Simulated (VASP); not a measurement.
# KMgH$_{3}$ in VASP 6.6.1, single-point calculation

INCAR

```
LASPH = .TRUE.
GGA = PE
ISIF = 2
LWAVE = .FALSE.
SIGMA = 0.02
LCHARG = .FALSE.
IBRION = -1
NELM = 120
ISMEAR = -1
EDIFF = 1E-7
NBANDS = 15
PREC = Accurate
BMIX = 3
ENCUT = 520
LREAL = .FALSE.
NSW = 0
```

KPOINTS

```
KPOINTS created by Atomic Simulation Environment
0
Gamma
6 6 6
0 0 0
```

POSCAR

```
K  Mg H
 1.0000000000000000
     3.9919940818000001    0.0000000000000000    0.0000000000000000
     0.0000000000000000    4.1860049941000002    0.0000000000000000
     0.0000000000000000    0.0000000000000000    3.9919940818000001
 K   Mg  H
   1   1   3
Cartesian
  0.0000000000000000  0.0000000000000000  0.0000000000000000
  1.9959970409000001  2.0930024970500001  1.9959970409000001
  0.0000000000000000  2.0930024970500001  1.9959970409000001
  1.9959970409000001  0.0000000000000000  1.9959970409000001
  1.9959970409000001  2.0930024970500001  0.0000000000000000
```

The recommended PBE PAW datasets give the neutral cell 14 valence electrons.

Command

```
mpirun -np 1 vasp_std
```

Problem. Predict the outcome of this run.

Solution. It converged. Results: gap between bands v and c on the k mesh 2.35 eV; least direct gap on the k mesh 4.29 eV; pressure -0.8 GPa. Band v is the last that the valence electrons fill when counted band by band, and c is the next.

OSZICAR

```
N       E                     dE             d eps       ncg     rms          rms(c)
DAV:   1     0.526602416680E+02    0.52660E+02   -0.59110E+03  1200   0.817E+02
DAV:   2    -0.120867825161E+02   -0.64747E+02   -0.61565E+02  1459   0.201E+02
DAV:   3    -0.149875524866E+02   -0.29008E+01   -0.28912E+01  1902   0.335E+01
DAV:   4    -0.150852223344E+02   -0.97670E-01   -0.97658E-01  1522   0.508E+00
DAV:   5    -0.150866363176E+02   -0.14140E-02   -0.14140E-02  1841   0.602E-01    0.612E+00
DAV:   6    -0.145843800196E+02    0.50226E+00   -0.92206E-02  1529   0.140E+00    0.436E+00
DAV:   7    -0.139488628784E+02    0.63552E+00   -0.96343E-01  1536   0.459E+00    0.123E+00
DAV:   8    -0.139878394381E+02   -0.38977E-01   -0.12546E-01  1709   0.212E+00    0.436E-01
DAV:   9    -0.139837224843E+02    0.41170E-02   -0.17357E-02  1792   0.792E-01    0.283E-01
DAV:  10    -0.139849251006E+02   -0.12026E-02   -0.52727E-03  1995   0.570E-01    0.173E-01
DAV:  11    -0.139850156090E+02   -0.90508E-04   -0.26509E-04  1548   0.102E-01    0.104E-01
DAV:  12    -0.139850867859E+02   -0.71177E-04   -0.70198E-04  1716   0.154E-01    0.679E-02
DAV:  13    -0.139850791642E+02    0.76216E-05   -0.77035E-05  1545   0.555E-02    0.170E-02
DAV:  14    -0.139850788502E+02    0.31400E-06   -0.56671E-05  1973   0.384E-02    0.143E-02
DAV:  15    -0.139850776232E+02    0.12270E-05   -0.71364E-06  1579   0.197E-02    0.820E-03
DAV:  16    -0.139850778753E+02   -0.25209E-06   -0.98357E-07  1996   0.513E-03    0.652E-03
DAV:  17    -0.139850771109E+02    0.76441E-06   -0.78783E-07  2113   0.537E-03    0.137E-03
DAV:  18    -0.139850771541E+02   -0.43184E-07   -0.11574E-07  1480   0.224E-03
   1 F= -.13985077E+02 E0= -.13985077E+02  d E =-.184349E-10
```

On sound settings PBE gives a gap of 2.35 eV on its mesh and a pressure of -0.8 GPa for the intended cell.

The VASP run behind this (5 atoms in its input) took 40 s of wall time on one MPI rank of Intel Xeon Platinum 8488C. The host was shared with other jobs, which can slow a run.
